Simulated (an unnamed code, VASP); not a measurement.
# One calculation of Al7GaH24 (a cell with a defect), two programs

```
Ga Al H
1.0
    -4.43090   -2.55818    3.92480
     4.43090   -2.55818    3.92480
     0.00000    5.11636    3.92480
Ga Al H
1 7 24
Direct
  0.00000 0.00000 0.00000
  0.50000 0.50000 0.00000
  0.50000 0.00000 0.50000
  0.00000 0.50000 0.50000
  0.50000 0.50000 0.50000
  0.00000 0.00000 0.50000
  0.00000 0.50000 0.00000
  0.50000 0.00000 0.00000
  0.43253 0.56670 0.75007
  0.92991 0.06931 0.74966
  0.93393 0.57104 0.24978
  0.42961 0.06679 0.25027
  0.75007 0.43253 0.56670
  0.24978 0.93393 0.57104
  0.25027 0.42961 0.06679
  0.74966 0.92991 0.06931
  0.56670 0.75007 0.43253
  0.06679 0.25027 0.42961
  0.06931 0.74966 0.92991
  0.57104 0.24978 0.93393
  0.56747 0.43330 0.24993
  0.07009 0.93069 0.25034
  0.06607 0.42896 0.75022
  0.57039 0.93321 0.74973
  0.24993 0.56747 0.43330
  0.75022 0.06607 0.42896
  0.74973 0.57039 0.93321
  0.25034 0.07009 0.93069
  0.43330 0.24993 0.56747
  0.93321 0.74973 0.57039
  0.93069 0.25034 0.07009
  0.42896 0.75022 0.06607
```

Alike in both runs: functional PBE; k mesh 3 × 3 × 3; occupations fermi-dirac, width 0.01 eV; no spin polarisation.

The unnamed code relaxed the structure, and its values are those at the end. VASP's run is a single point on that final structure, the one shown.

|  | VASP | unnamed code |
| --- | --- | --- |
| version | VASP 6.6.1 | unnamed code |
| potentials or method | VASP PAW PBE potentials, release 64 (Ga_d, Al, H) | plane-wave PAW, scalar-relativistic |
| plane-wave cutoff (eV) | 520 | 420 |
| valence electrons in the cell | 58 | 58 |

The unnamed code gave:

```
gap on the k mesh at the Fermi level (eV) : 1.80
pressure (GPa)                            : 1.2
rms of the force components (eV/Å)        : 0.004
```

Problem. Which values does VASP return?

Solution. gap on the k mesh at the Fermi level (eV): 1.79; pressure (GPa): 1.0; rms of the force components (eV/Å): 0.005.

The unnamed code warned: «stress_scf_threshold_loose».

As with any semilocal functional, this PBE gap is likely too small.

Time and hardware:

- unnamed code: 20 s of wall time on 1 thread of an Arm Neoverse V2, started by `dft run input.yaml --threads 1 --pin off --max-ram 2560MiB --backend cpu --events-out ev --progress --plain --runs-dir out`.

Each time is that of a single run on a host shared with other jobs, which can slow it. The unnamed code's time covers its whole relaxation, of 3 steps. The unnamed code was a development build.
